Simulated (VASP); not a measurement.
# Li2Pd (P6/mmm) in VASP: single point with r2SCAN

Aim: the single point of Li2Pd with r2SCAN.

All numbers are computed with VASP 6.6.1; they aren't measurements. Logs are shortened: lines on timing, memory, paths and dates and some standing lists are left out, and cuts for length are marked.

## 1. The cell of the first run

Symmetry: P6/mmm, No. 191, hexagonal system. The conventional cell has a = 4.222 Å, b = 4.222 Å, c = 2.724 Å, α = 90.00°, β = 90.00°, γ = 120.00°. Li (site symmetry -6m2) has 5 Li at 2.44 to 2.72 Å and 6 Pd at 2.79 Å within 3.2 Å. Within 3.6 Å of Pd (site symmetry 6/mmm) lie 2 Pd at 2.72 Å and 12 Li at 2.79 Å.

## 2. Single point, r2SCAN

Input file POSCAR:

```
Li2Pd
1.0
    4.2220000000      0.0000000000      0.0000000000
   -2.1110000000      3.6564000000      0.0000000000
    0.0000000000      0.0000000000      2.7240000000
Li Pd
2 1
Direct
    0.3333333333      0.6666666667      0.5000000000
    0.6666666667      0.3333333333      0.5000000000
    0.0000000000      0.0000000000      0.0000000000
```

Input file INCAR.step1:

```
SYSTEM = Li2Pd
ALGO = Normal ; EDIFF = 1E-5
ENCUT = 830 ; GGA = PE
GGA_COMPAT = .False. ; ISMEAR = 1
LASPH = .True. ; LCHARG = .False.
LREAL = .False. ; LWAVE = .True.
NBANDS = 15 ; NELM = 120
PREC = Accurate ; SIGMA = 0.1
```

Input file INCAR.step2:

```
SYSTEM = Li2Pd
ALGO = Normal ; EDIFF = 1E-6
ENCUT = 830 ; GGA_COMPAT = .False.
ISIF = 2 ; ISMEAR = 1
ISTART = 1 ; LASPH = .True.
LCHARG = .True. ; LELF = .True.
LMIXTAU = .True. ; LREAL = .False.
LVHAR = .True. ; LWAVE = .False.
METAGGA = R2SCAN ; NBANDS = 15
NELM = 120 ; PREC = Accurate
SIGMA = 0.1
```

Input file KPOINTS:

```
k-points
0
Gamma
  5 5 7
  0 0 0
```

Potentials or basis: VASP PAW PBE potentials, release 64 (Li_sv, Pd).

Started as:

```bash
$ cat potpaw_PBE.64/Li_sv/POTCAR potpaw_PBE.64/Pd/POTCAR > POTCAR
$ cp INCAR.step1 INCAR
$ mpirun -np 1 vasp_std > vasp.out
$ cp INCAR.step2 INCAR
$ mpirun -np 1 vasp_std > vasp.out
```

OUTCAR:

```text
SYSTEM = Li2Pd
   EDIFF = 1E-6
   ENCUT = 830
   ISIF = 2
   ISMEAR = 1
   ISTART = 1
   LASPH = .True.
   LREAL = .False.
   METAGGA = R2SCAN
   NELM = 120
   PREC = Accurate

 ion  position               nearest neighbor table
   1  0.333  0.667  0.500-   2 2.44   2 2.44   2 2.44   3 2.79   3 2.79   3 2.79   3 2.79   3 2.79
                             3 2.79
   2  0.667  0.333  0.500-   1 2.44   1 2.44   1 2.44   3 2.79   3 2.79   3 2.79   3 2.79   3 2.79
                             3 2.79
   3  0.000  0.000  0.000-   1 2.79   2 2.79   1 2.79   2 2.79   2 2.79   2 2.79   1 2.79   1 2.79
                             2 2.79   2 2.79   1 2.79   1 2.79

  LATTYP: Found a hexagonal cell.
 ALAT       =     4.2220352864
 C/A-ratio  =     0.6451864599

  Lattice vectors:

 A1 = (   2.1110000000,  -3.6564000000,   0.0000000000)
 A2 = (   2.1110000000,   3.6564000000,   0.0000000000)
 A3 = (   0.0000000000,   0.0000000000,   2.7240000000)

Analysis of symmetry for initial positions (statically):
=====================================================================
 Subroutine PRICEL returns:
 Original cell was already a primitive cell.

 Routine SETGRP: Setting up the symmetry group for a
 hexagonal supercell.

 Subroutine GETGRP returns: Found 24 space group operations
 (whereof 24 operations were pure point group operations)
 out of a pool of 24 trial point group operations.

The static configuration has the point symmetry D_6h.

Analysis of symmetry for dynamics (positions and initial velocities):
=====================================================================
 Subroutine PRICEL returns:
 Original cell was already a primitive cell.

 Routine SETGRP: Setting up the symmetry group for a
 hexagonal supercell.

 Subroutine GETGRP returns: Found 24 space group operations
 (whereof 24 operations were pure point group operations)
 out of a pool of 24 trial point group operations.

The dynamic configuration has the point symmetry D_6h.

 Subroutine INISYM returns: Found 24 space group operations
 (whereof 24 operations are pure point group operations),
 and found     1 'primitive' translations

----------------------------------------------------------------------------------------

                                     Primitive cell

  volume of cell :      42.0513

  direct lattice vectors                    reciprocal lattice vectors
     4.222000000  0.000000000  0.000000000     0.236854571  0.136746527  0.000000000
    -2.111000000  3.656400000  0.000000000     0.000000000  0.273493053  0.000000000
     0.000000000  0.000000000  2.724000000     0.000000000  0.000000000  0.367107195

  length of vectors
     4.222000000  4.222035286  2.724000000     0.273495339  0.273493053  0.367107195

  position of ions in fractional coordinates (direct lattice)
     0.333333333  0.666666667  0.500000000
     0.666666667  0.333333333  0.500000000
     0.000000000  0.000000000  0.000000000

  ion indices of the primitive-cell ions
   primitive index   ion index
                 1           1
                 2           2
                 3           3

----------------------------------------------------------------------------------------

 KPOINTS: k-points

Automatic generation of k-mesh.
 Grid dimensions read from file:
 generate k-points for:    5    5    7

 Generating k-lattice:

  Cartesian coordinates                     Fractional coordinates (reciprocal lattice)
     0.047370914  0.027349305  0.000000000     0.200000000 -0.000000000  0.000000000
     0.000000000  0.054698611  0.000000000     0.000000000  0.200000000  0.000000000
     0.000000000  0.000000000  0.052443885     0.000000000  0.000000000  0.142857143

  Length of vectors
     0.054699068  0.054698611  0.052443885

  Shift w.r.t. Gamma in fractional coordinates (k-lattice)
     0.000000000  0.000000000  0.000000000

 Subroutine IBZKPT returns following result:
 ===========================================

 Found     20 irreducible k-points:

 Following reciprocal coordinates:
            Coordinates               Weight
  0.000000  0.000000  0.000000      1.000000
  0.200000 -0.000000  0.000000      6.000000
  0.400000 -0.000000  0.000000      6.000000
  0.200000  0.200000  0.000000      6.000000
  0.400000  0.200000  0.000000      6.000000
  0.000000  0.000000  0.142857      2.000000
[... 12 lines left out ...]
  0.200000  0.200000  0.428571     12.000000
  0.400000  0.200000  0.428571     12.000000
   k-points           NKPTS =     20   k-points in BZ     NKDIM =     20   number of bands    NBANDS=     15
   number of dos      NEDOS =    301   number of ions     NIONS =      3
   total plane-waves  NPLWV =  44800
   dimension x,y,z NGX =    40 NGY =   40 NGZ =   28
   dimension x,y,z NGXF=    80 NGYF=   80 NGZF=   56
   ions per type =               2   1
   NGX,Y,Z   is equivalent  to a cutoff of  15.75, 15.75, 17.09 a.u.
   NGXF,Y,Z  is equivalent  to a cutoff of  31.50, 31.50, 34.18 a.u.
 SYSTEM =  Li2Pd
   PREC   = accura    normal or accurate (medium, high low for compatibility)
   ISTART =      1    job   : 0-new  1-cont  2-samecut
   ICHARG =      0    charge: 1-file 2-atom 10-const
   ISPIN  =      1    spin polarized calculation?
   LNONCOLLINEAR =      F non collinear calculations
   LSORBIT =      F    spin-orbit coupling
   LASPH  =      T    aspherical Exc in radial PAW
   ENCUT  =  830.0 eV  61.00 Ry    7.81 a.u.   9.92  9.92  6.40*2*pi/ulx,y,z
   NELM   =    120;   NELMIN=  2; NELMDL=  0     # of ELM steps
   EDIFF  = 0.1E-05   stopping-criterion for ELM
   LREAL  =      F    real-space projection
   EDIFFG = 0.1E-04   stopping-criterion for IOM
   NSW    =      0    number of steps for IOM
   IBRION =     -1    ionic relax: 0-MD 1-quasi-New 2-CG
   NFREE  =      0    steps in history (QN), initial steepest desc. (CG)
   ISIF   =      2    stress and relaxation
   ISYM   =      2    0-nonsym 1-usesym 2-fastsym
   POTIM  = 0.5000    time-step for ionic-motion
   TEBEG  =    0.0;   TEEND  =   0.0 temperature during run
   PSTRESS=    0.0 pullay stress
   NELECT =      16.0000    total number of electrons
   NUPDOWN=      -1.0000    fix difference up-down
   EMIN   =  10.00;   EMAX   =-10.00  energy-range for DOS
   EFERMI =   0.00;   METHOD = LEGACY
   ISMEAR =     1;   SIGMA  =   0.10  broadening in eV -4-tet -1-fermi 0-gaus
   EFERMI_NEDOS =   21; number of points for ismear=-14 and -15
   IALGO  =     38    algorithm
   IMIX   =      4    mixing-type and parameters
     AMIX     =   0.40;   BMIX     =  1.00
     AMIX_MAG =   1.60;   BMIX_MAG =  1.00
  volume/ion in A,a.u.               =      14.02        94.59
  Fermi-wavevector in a.u.,A,eV,Ry     =   1.186283  2.241751 19.147050  1.407268
  Thomas-Fermi vector in A             =   2.322459
   LORBIT       =      0    0 simple, 1 ext, 2 COOP (PROOUT), +10 PAW based schemes
   METAGGA = R2SCAN    functional components
   LHFCALC =     F    Hartree Fock is set to
   AEXX    =    0.0000 exact exchange contribution
   IVDW    =     0    specifies the selected vdW correction
   LEPSILON=     F    determine dielectric tensor
   LRPA    =     F    only Hartree local field effects (RPA)
 non-spin polarized calculation
 Methfessel and Paxton  Order N= 1 SIGMA  =   0.10
  energy-cutoff  :      830.00
  volume of cell :       42.05
 maximum number of plane-waves:      2297
 NGX is ok and might be reduce to    40
   NGX = 19   NGY = 19   NGZ = 13

 number of electron      16.0000001 magnetization

 Free energy of the ion-electron system (eV)
  ---------------------------------------------------
  ext. energy  EPLUGINS =         0.00000000
  ---------------------------------------------------
  free energy    TOTEN  =       -28.73997655 eV

  energy without entropy =      -28.73927961  energy(sigma->0) =      -28.73974424

 E-fermi :   4.5629     XC(G=0): -10.5361

 val. band max:        4.5569126753   @ k =   0.2000   0.2000   0.0000
 cond. band min:       4.7306199113   @ k =   0.2000   0.2000   0.4286
 fundamental gap:      0.1737072360
 Fermi energy:         4.5628796333

 k-point     1 :       0.0000    0.0000    0.0000
  band No.  band energies     occupation
      1     -43.0458      2.00000
      2     -42.9522      2.00000
      3      -0.9509      2.00000
      4       0.6685      2.00000
      5       1.4062      2.00000
      6       1.4062      2.00000
      7       3.2984      2.00000
      8       3.2984      2.00000
      9       8.8379      0.00000
     10       8.8379      0.00000
     11      10.5251      0.00000
     12      10.5251      0.00000
     13      14.3974      0.00000
     14      15.4869      0.00000
     15      16.7985      0.00000

 k-point     2 :       0.2000   -0.0000    0.0000
  band No.  band energies     occupation
      1     -43.0378      2.00000
      2     -42.9600      2.00000
      3      -0.6545      2.00000
      4       0.7589      2.00000
      5       1.4112      2.00000
      6       1.6269      2.00000
      7       3.2672      2.00000
      8       3.2921      2.00000
      9       6.4451     -0.00000
     10       7.1590      0.00000
     11      11.7089      0.00000
     12      12.8056      0.00000
     13      15.3138      0.00000
     14      17.0768      0.00000
     15      17.3985      0.00000

 k-point     3 :       0.4000   -0.0000    0.0000
  band No.  band energies     occupation
      1     -43.0193      2.00000
      2     -42.9782      2.00000
      3      -0.1797      2.00000
      4       0.9907      2.00000
      5       1.8905      2.00000
      6       2.0985      2.00000
      7       3.2178      2.00000
      8       3.2818      2.00000
      9       3.7305      2.00000
     10       5.6555     -0.00000
     11      12.0164      0.00000
     12      16.2519      0.00000
     13      17.2769      0.00000
     14      19.0358      0.00000
     15      20.0028      0.00000

 k-point     4 :       0.2000    0.2000    0.0000
  band No.  band energies     occupation
      1     -43.0239      2.00000
      2     -42.9737      2.00000
      3      -0.2439      2.00000
      4       1.0249      2.00000
      5       1.4180      2.00000
      6       2.0846      2.00000
      7       3.2355      2.00000
      8       3.2753      2.00000
      9       4.5569      1.10080
     10       5.6773     -0.00000
     11      12.8557      0.00000
     12      13.8509      0.00000
     13      17.6056      0.00000
     14      18.5192      0.00000
     15      19.2165      0.00000
[... 235 lines left out ...]
 k-point    18 :       0.4000   -0.0000    0.4286
  band No.  band energies     occupation
      1     -42.9981      2.00000
      2     -42.9587      2.00000
      3       0.8689      2.00000
      4       1.0213      2.00000
      5       1.7689      2.00000
      6       2.5595      2.00000
      7       2.8723      2.00000
      8       4.7968     -0.00460
      9       5.9350     -0.00000
     10       9.3706      0.00000
     11      10.7799      0.00000
     12      12.0968      0.00000
     13      13.6797      0.00000
     14      13.7869      0.00000
     15      15.9277      0.00000

 k-point    19 :       0.2000    0.2000    0.4286
  band No.  band energies     occupation
      1     -43.0024      2.00000
      2     -42.9545      2.00000
      3       0.9184      2.00000
      4       1.0186      2.00000
      5       2.0357      2.00000
      6       2.0653      2.00000
      7       2.7279      2.00000
      8       4.7306     -0.03908
      9       6.6217      0.00000
     10       9.1611      0.00000
     11      10.7628      0.00000
     12      12.1942      0.00000
     13      12.7015      0.00000
     14      15.7376      0.00000
     15      16.1551      0.00000

 k-point    20 :       0.4000    0.2000    0.4286
  band No.  band energies     occupation
      1     -42.9876      2.00000
      2     -42.9693      2.00000
      3       0.8547      2.00000
      4       0.9426      2.00000
      5       1.9744      2.00000
      6       2.3913      2.00000
      7       3.1944      2.00000
      8       5.2711     -0.00000
      9       5.7766     -0.00000
     10       7.9750      0.00000
     11      10.6691      0.00000
     12      12.0689      0.00000
     13      12.4122      0.00000
     14      15.6831      0.00000
     15      17.5967      0.00000

------------------------ aborting loop because EDIFF is reached ----------------------------------------

  FORCE on cell =-STRESS in cart. coord.  units (eV):
  Direction    XX          YY          ZZ          XY          YZ          ZX
  --------------------------------------------------------------------------------------
  -------------------------------------------------------------------------------------
  Total        0.1634432      0.1634469     -0.9179521      0.0000000     -0.0000000      0.0000000
  in kB        6.2272812      6.2274200    -34.9745063      0.0000000     -0.0000000      0.0000000
  external PRESSURE =      -7.5066017 kB  Pullay stress =       0.0000000 kB

 VOLUME and BASIS-vectors are now :
 -----------------------------------------------------------------------------
  energy-cutoff  :      830.00
  volume of cell :       42.05
      direct lattice vectors                 reciprocal lattice vectors
     4.222000000  0.000000000  0.000000000     0.236854571  0.136746527  0.000000000
    -2.111000000  3.656400000  0.000000000     0.000000000  0.273493053  0.000000000
     0.000000000  0.000000000  2.724000000     0.000000000  0.000000000  0.367107195

 POSITION                                       TOTAL-FORCE (eV/Angst)
 -----------------------------------------------------------------------------------
     -0.00000      2.43760      1.36200         0.000000      0.000000      0.000000
      2.11100      1.21880      1.36200         0.000000     -0.000000      0.000000
      0.00000      0.00000      0.00000        -0.000000     -0.000000      0.000000
 -----------------------------------------------------------------------------------
    total drift:                               -0.000000      0.000000      0.000000

  FREE ENERGIE OF THE ION-ELECTRON SYSTEM (eV)
  ---------------------------------------------------
  free  energy   TOTEN  =       -28.7399765499 eV

  energy  without entropy=      -28.7392796135  energy(sigma->0) =      -28.73974424
```

Run time: 1.7 min. Hardware: 1 thread of Intel Xeon (Emerald Rapids), shared host; peak memory 0.22 GiB.

Results:

```yaml
Free_energy: -28.7400 eV
Pressure: -0.8 GPa
Band_gap_on_the_k_mesh: zero (bands 8 and 9 overlap by 1.97 eV)
```

Stress tensor (GPa, compression positive):
```
 0.62  0.00  0.00
 0.00  0.62  0.00
 0.00  0.00 -3.50
```

Caveat: the PAW data sets were made with another functional, which shifts forces and pressure a little.

The gap in the log of VASP goes by the Fermi energy; the results here count the filled bands.